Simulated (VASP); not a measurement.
# AgB2 (P6/mmm) in VASP: a series of runs

Runs on AgB2. Level: r2SCAN. Tasks: single point.

Program: VASP 6.6.1. These are calculated values, not measurements. Logs are shortened: lines on timing, memory, paths and dates and some standing lists are left out, and cuts for length are marked.

**1. Starting point**

The structure is hexagonal, space group P6/mmm (No. 191). The conventional cell has a = 3.000 Å, b = 3.000 Å, c = 3.240 Å, α = 90.00°, β = 90.00°, γ = 120.00°. Ag (site symmetry 6/mmm) has 12 B at 2.37 Å as nearest neighbours. B (site symmetry -6m2) has 3 B at 1.73 Å as nearest neighbours.

**2. Single point, r2SCAN**

File INCAR:

```
SYSTEM = AgB2
PREC = Accurate
ENCUT = 460
EDIFF = 1E-6
ISMEAR = 0
SIGMA = 0.05
LREAL = .False.
LASPH = .True.
NELM = 100
ALGO = Normal
ISIF = 2
LWAVE = .False.
LCHARG = .False.
METAGGA = R2SCAN
LMIXTAU = .True.
ADDGRID = .False.
```

File KPOINTS:

```
regular mesh
0
Gamma
  7 7 6
  0 0 0
```

File POSCAR:

```
AgB2
1.0
    3.0000000000      0.0000000000      0.0000000000
   -1.5000000000      2.5980762114      0.0000000000
    0.0000000000      0.0000000000      3.2400000000
Ag B
1 2
Direct
    0.0000000000      0.0000000000      0.0000000000
    0.6666666667      0.3333333333      0.5000000000
    0.3333333333      0.6666666667      0.5000000000
```

Potentials or basis: VASP PAW PBE potentials, release 64 (Ag, B).

Run with:

```bash
$ cat potpaw_PBE.64/Ag/POTCAR potpaw_PBE.64/B/POTCAR > POTCAR
$ mpirun -np 1 vasp_std > vasp.out
```

OUTCAR:

```text
SYSTEM = AgB2
   PREC = Accurate
   ENCUT = 460
   EDIFF = 1E-6
   ISMEAR = 0
   LREAL = .False.
   LASPH = .True.
   NELM = 100
   ISIF = 2
   METAGGA = R2SCAN

 Found     32 irreducible k-points:

 Following reciprocal coordinates:
            Coordinates               Weight
  0.000000  0.000000  0.000000      1.000000
  0.142857  0.000000  0.000000      6.000000
  0.285714 -0.000000  0.000000      6.000000
  0.428571 -0.000000  0.000000      6.000000
  0.142857  0.142857  0.000000      6.000000
  0.285714  0.142857  0.000000     12.000000
   k-points           NKPTS =     32   k-points in BZ     NKDIM =     32   number of bands    NBANDS=     12
   number of dos      NEDOS =    301   number of ions     NIONS =      3
   total plane-waves  NPLWV =  13824
   dimension x,y,z NGX =    24 NGY =   24 NGZ =   24
   dimension x,y,z NGXF=    48 NGYF=   48 NGZF=   48
   ions per type =               1   2
   NGX,Y,Z   is equivalent  to a cutoff of  13.30, 13.30, 12.31 a.u.
   NGXF,Y,Z  is equivalent  to a cutoff of  26.60, 26.60, 24.63 a.u.
 SYSTEM =  AgB2
   PREC   = accura    normal or accurate (medium, high low for compatibility)
   ISTART =      0    job   : 0-new  1-cont  2-samecut
   ICHARG =      2    charge: 1-file 2-atom 10-const
   ISPIN  =      1    spin polarized calculation?
   LNONCOLLINEAR =      F non collinear calculations
   LSORBIT =      F    spin-orbit coupling
   LASPH  =      T    aspherical Exc in radial PAW
   ENCUT  =  460.0 eV  33.81 Ry    5.81 a.u.   5.25  5.25  5.67*2*pi/ulx,y,z
   NELM   =    100;   NELMIN=  2; NELMDL= -5     # of ELM steps
   EDIFF  = 0.1E-05   stopping-criterion for ELM
   LREAL  =      F    real-space projection
   EDIFFG = 0.1E-04   stopping-criterion for IOM
   NSW    =      0    number of steps for IOM
   IBRION =     -1    ionic relax: 0-MD 1-quasi-New 2-CG
   NFREE  =      0    steps in history (QN), initial steepest desc. (CG)
   ISIF   =      2    stress and relaxation
   ISYM   =      2    0-nonsym 1-usesym 2-fastsym
   POTIM  = 0.5000    time-step for ionic-motion
   TEBEG  =    0.0;   TEEND  =   0.0 temperature during run
   PSTRESS=    0.0 pullay stress
   NELECT =      17.0000    total number of electrons
   NUPDOWN=      -1.0000    fix difference up-down
   EMIN   =  10.00;   EMAX   =-10.00  energy-range for DOS
   EFERMI =   0.00;   METHOD = LEGACY
   ISMEAR =     0;   SIGMA  =   0.05  broadening in eV -4-tet -1-fermi 0-gaus
   EFERMI_NEDOS =   21; number of points for ismear=-14 and -15
   IALGO  =     38    algorithm
   IMIX   =      4    mixing-type and parameters
     AMIX     =   0.40;   BMIX     =  1.00
     AMIX_MAG =   1.60;   BMIX_MAG =  1.00
  volume/ion in A,a.u.               =       8.42        56.81
  Fermi-wavevector in a.u.,A,eV,Ry     =   1.434779  2.711340 28.008838  2.058591
  Thomas-Fermi vector in A             =   2.554150
   LORBIT       =      0    0 simple, 1 ext, 2 COOP (PROOUT), +10 PAW based schemes
   METAGGA = R2SCAN    functional components
   LHFCALC =     F    Hartree Fock is set to
   AEXX    =    0.0000 exact exchange contribution
   IVDW    =     0    specifies the selected vdW correction
   LEPSILON=     F    determine dielectric tensor
   LRPA    =     F    only Hartree local field effects (RPA)
 non-spin polarized calculation
 Gauss-broadening in eV      SIGMA  =   0.05
  energy-cutoff  :      460.00
  volume of cell :       25.25
 maximum number of plane-waves:       577
 NGX is ok and might be reduce to    24
   NGX = 11   NGY = 11   NGZ = 11

 number of electron      16.9999992 magnetization

 Free energy of the ion-electron system (eV)
  ---------------------------------------------------
  ext. energy  EPLUGINS =         0.00000000
  ---------------------------------------------------
  free energy    TOTEN  =       -33.12488222 eV

  energy without entropy =      -33.12175244  energy(sigma->0) =      -33.12331733

 E-fermi :  10.7077     XC(G=0): -14.2465

 val. band max:       10.7006957677   @ k =   0.1429   0.0000   0.3333
 cond. band min:      10.7288092837   @ k =   0.4286   0.1429   0.3333
 fundamental gap:      0.0281135159
 Fermi energy:        10.7076827677

 k-point     1 :       0.0000    0.0000    0.0000
  band No.  band energies     occupation
      1      -4.4355      2.00000
      2       3.2893      2.00000
      3       3.7269      2.00000
      4       3.7269      2.00000
      5       5.3544      2.00000
      6       5.3544      2.00000
      7       7.3802      2.00000
      8      11.8199      0.00000
      9      11.8199      0.00000
     10      16.6142      0.00000
     11      16.6142      0.00000
     12      16.7632      0.00000

 k-point     2 :       0.1429    0.0000    0.0000
  band No.  band energies     occupation
      1      -4.0230      2.00000
      2       3.3795      2.00000
      3       3.4662      2.00000
      4       3.9943      2.00000
      5       4.5095      2.00000
      6       5.2941      2.00000
      7       8.7205      2.00000
      8      10.1542      2.00000
      9      10.5888      1.99923
     10      16.4762      0.00000
     11      17.5992      0.00000
     12      18.5705      0.00000

 k-point     3 :       0.2857   -0.0000    0.0000
  band No.  band energies     occupation
      1      -2.8414      2.00000
      2       2.5081      2.00000
      3       3.5778      2.00000
      4       3.6277      2.00000
      5       4.7155      2.00000
      6       5.1615      2.00000
      7       7.9329      2.00000
      8       8.8154      2.00000
      9      11.0160      0.00000
     10      16.5986      0.00000
     11      17.8074      0.00000
     12      17.9790      0.00000

 k-point     4 :       0.4286   -0.0000    0.0000
  band No.  band energies     occupation
      1      -1.0839      2.00000
      2       1.0212      2.00000
      3       3.0998      2.00000
      4       3.3273      2.00000
      5       5.0577      2.00000
      6       5.6238      2.00000
      7       7.1736      2.00000
      8       7.4607      2.00000
      9      13.2976      0.00000
     10      15.8318      0.00000
     11      17.0500      0.00000
     12      17.7333      0.00000

 k-point     5 :       0.1429    0.1429    0.0000
  band No.  band energies     occupation
      1      -3.2240      2.00000
      2       2.8444      2.00000
      3       3.6368      2.00000
      4       3.8358      2.00000
      5       4.4443      2.00000
      6       5.1171      2.00000
      7       8.6677      2.00000
      8       8.8454      2.00000
      9      10.4144      2.00000
     10      16.8598      0.00000
     11      18.4695      0.00000
     12      18.8846      0.00000

 k-point     6 :       0.2857    0.1429    0.0000
  band No.  band energies     occupation
      1      -1.7330      2.00000
      2       1.9011      2.00000
      3       3.3509      2.00000
      4       3.3843      2.00000
      5       4.8331      2.00000
      6       5.1668      2.00000
      7       7.1894      2.00000
      8       7.5240      2.00000
      9      12.7241      0.00000
     10      16.6894      0.00000
     11      17.3566      0.00000
     12      18.9652      0.00000

 [... further k-points ...]

------------------------ aborting loop because EDIFF is reached ----------------------------------------

  FORCE on cell =-STRESS in cart. coord.  units (eV):
  Direction    XX          YY          ZZ          XY          YZ          ZX
  --------------------------------------------------------------------------------------
  -------------------------------------------------------------------------------------
  Total        6.6214715      6.6214715     12.0421368      0.0000000      0.0000000      0.0000000
  in kB      420.0944492    420.0944492    764.0046256      0.0000000      0.0000000      0.0000000
  external PRESSURE =     534.7311747 kB  Pullay stress =       0.0000000 kB

 VOLUME and BASIS-vectors are now :
 -----------------------------------------------------------------------------
  energy-cutoff  :      460.00
  volume of cell :       25.25
      direct lattice vectors                 reciprocal lattice vectors
     3.000000000  0.000000000  0.000000000     0.333333333  0.192450090  0.000000000
    -1.500000000  2.598076211  0.000000000     0.000000000  0.384900179  0.000000000
     0.000000000  0.000000000  3.240000000     0.000000000  0.000000000  0.308641975

 POSITION                                       TOTAL-FORCE (eV/Angst)
 -----------------------------------------------------------------------------------
      0.00000      0.00000      0.00000         0.000000     -0.000000      0.000000
      1.50000      0.86603      1.62000        -0.000000     -0.000000     -0.000000
     -0.00000      1.73205      1.62000         0.000000      0.000000      0.000000
 -----------------------------------------------------------------------------------
    total drift:                               -0.000000      0.000000      0.000000

  FREE ENERGIE OF THE ION-ELECTRON SYSTEM (eV)
  ---------------------------------------------------
  free  energy   TOTEN  =       -33.1248822177 eV

  energy  without entropy=      -33.1217524405  energy(sigma->0) =      -33.12331733
```

It took 15 s on 1 thread of Intel Xeon 6975P-C (Granite Rapids), shared host; peak memory 0.14 GiB.

These settings aren't checked as converged: the numbers below hold their error.

What came out:

* Free energy: -33.1249 eV
* Pressure: 53.5 GPa
* Band gap on the k mesh: none (metal or under the smearing width)

Caveat: the pressure on the cell as given is tens of GPa; the PAW data sets were made with another functional, which shifts forces and pressure a little.

**3. Single point, r2SCAN**

INCAR is that of step 2.

KPOINTS is that of step 2.

File POSCAR:

```
AgB2
1.0
    3.0000000000      0.0000000000      0.0000000000
   -1.5000000000      2.5980762114      0.0000000000
    0.0000000000      0.0000000000      3.2400000000
Ag B
1 2
Direct
    0.0172000000      0.0014340000     -0.0107780000
    0.6537670000      0.3220700000      0.4709270000
    0.3421410000      0.7037590000      0.5156140000
```

Potentials or basis: VASP PAW PBE potentials, release 64 (Ag, B).

Run with:

```bash
$ cat potpaw_PBE.64/Ag/POTCAR potpaw_PBE.64/B/POTCAR > POTCAR
$ mpirun -np 1 vasp_std > vasp.out
```

Run time: 45 s. Hardware: 1 thread of Intel Xeon 6975P-C (Granite Rapids), shared host; peak memory 0.17 GiB.

These settings aren't checked as converged: the numbers below hold their error.

What came out:

```
Free energy            : -32.9495 eV
Pressure               : 57.5 GPa
Largest force          : 1.857 eV/Å
Band gap on the k mesh : none (metal or under the smearing width)
```

Caveat: the PAW data sets were made with another functional, which shifts forces and pressure a little.

**4. Single point, r2SCAN**

Edit INCAR of step 3 so:

```diff
@@ -2,3 +2,3 @@
 PREC = Accurate
-ENCUT = 460
+ENCUT = 650
 EDIFF = 1E-6
```

File KPOINTS:

```
regular mesh
0
Gamma
  6 6 5
  0 0 0
```

File POSCAR:

```
AgB2
1.0
    3.0000000000      0.0000000000      0.0000000000
   -1.5000000000      2.5980762114      0.0000000000
    0.0000000000      0.0000000000      3.2400000000
Ag B
1 2
Direct
    0.0000000000      0.0000000000      0.0000000000
    0.6666666667      0.3333333333      0.5000000000
    0.3333333333      0.6666666667      0.5000000000
```

Run with:

```bash
$ cat potpaw_PBE.64/Ag/POTCAR potpaw_PBE.64/B/POTCAR > POTCAR
$ mpirun -np 1 vasp_std > vasp.out
```

Run time: 21 s. Hardware: 1 thread of Intel Xeon 6975P-C (Granite Rapids), shared host; peak memory 0.17 GiB.

These settings aren't checked as converged: the numbers below hold their error.

What came out:

- Free energy: -33.1697 eV
- Pressure: 53.7 GPa
- Band gap on the k mesh: none (metal or under the smearing width)

Caveat: the k mesh is coarse (spacing up to 0.40 Å⁻¹), so the values aren't converged; the pressure on the cell as given is tens of GPa; the PAW data sets were made with another functional, which shifts forces and pressure a little.

**5. Single point, r2SCAN**

INCAR is that of step 4.

KPOINTS is that of step 4.

File POSCAR:

```
AgB2
1.0
    3.0000000000      0.0000000000      0.0000000000
   -1.5000000000      2.5980762114      0.0000000000
    0.0000000000      0.0000000000      3.2400000000
Ag B
1 2
Direct
    0.0172000000      0.0014340000     -0.0107780000
    0.6537670000      0.3220700000      0.4709270000
    0.3421410000      0.7037590000      0.5156140000
```

Run with:

```bash
$ cat potpaw_PBE.64/Ag/POTCAR potpaw_PBE.64/B/POTCAR > POTCAR
$ mpirun -np 1 vasp_std > vasp.out
```

Wall time 76 s (1 thread of Intel Xeon 6975P-C (Granite Rapids), shared host); peak memory 0.2 GiB.

The run converged, but some of its settings lie outside the range that counts as converged, so its numbers aren't taken as properties of the crystal.

Results:

| Quantity | Value |
| --- | --- |
| Free energy | -32.9819 eV |
| Pressure | 56.9 GPa |
| Largest force | 2.260 eV/Å |
| Band gap on the k mesh | none (metal or under the smearing width) |

Caveat: the k mesh is coarse (spacing up to 0.40 Å⁻¹), so the values aren't converged; the PAW data sets were made with another functional, which shifts forces and pressure a little.
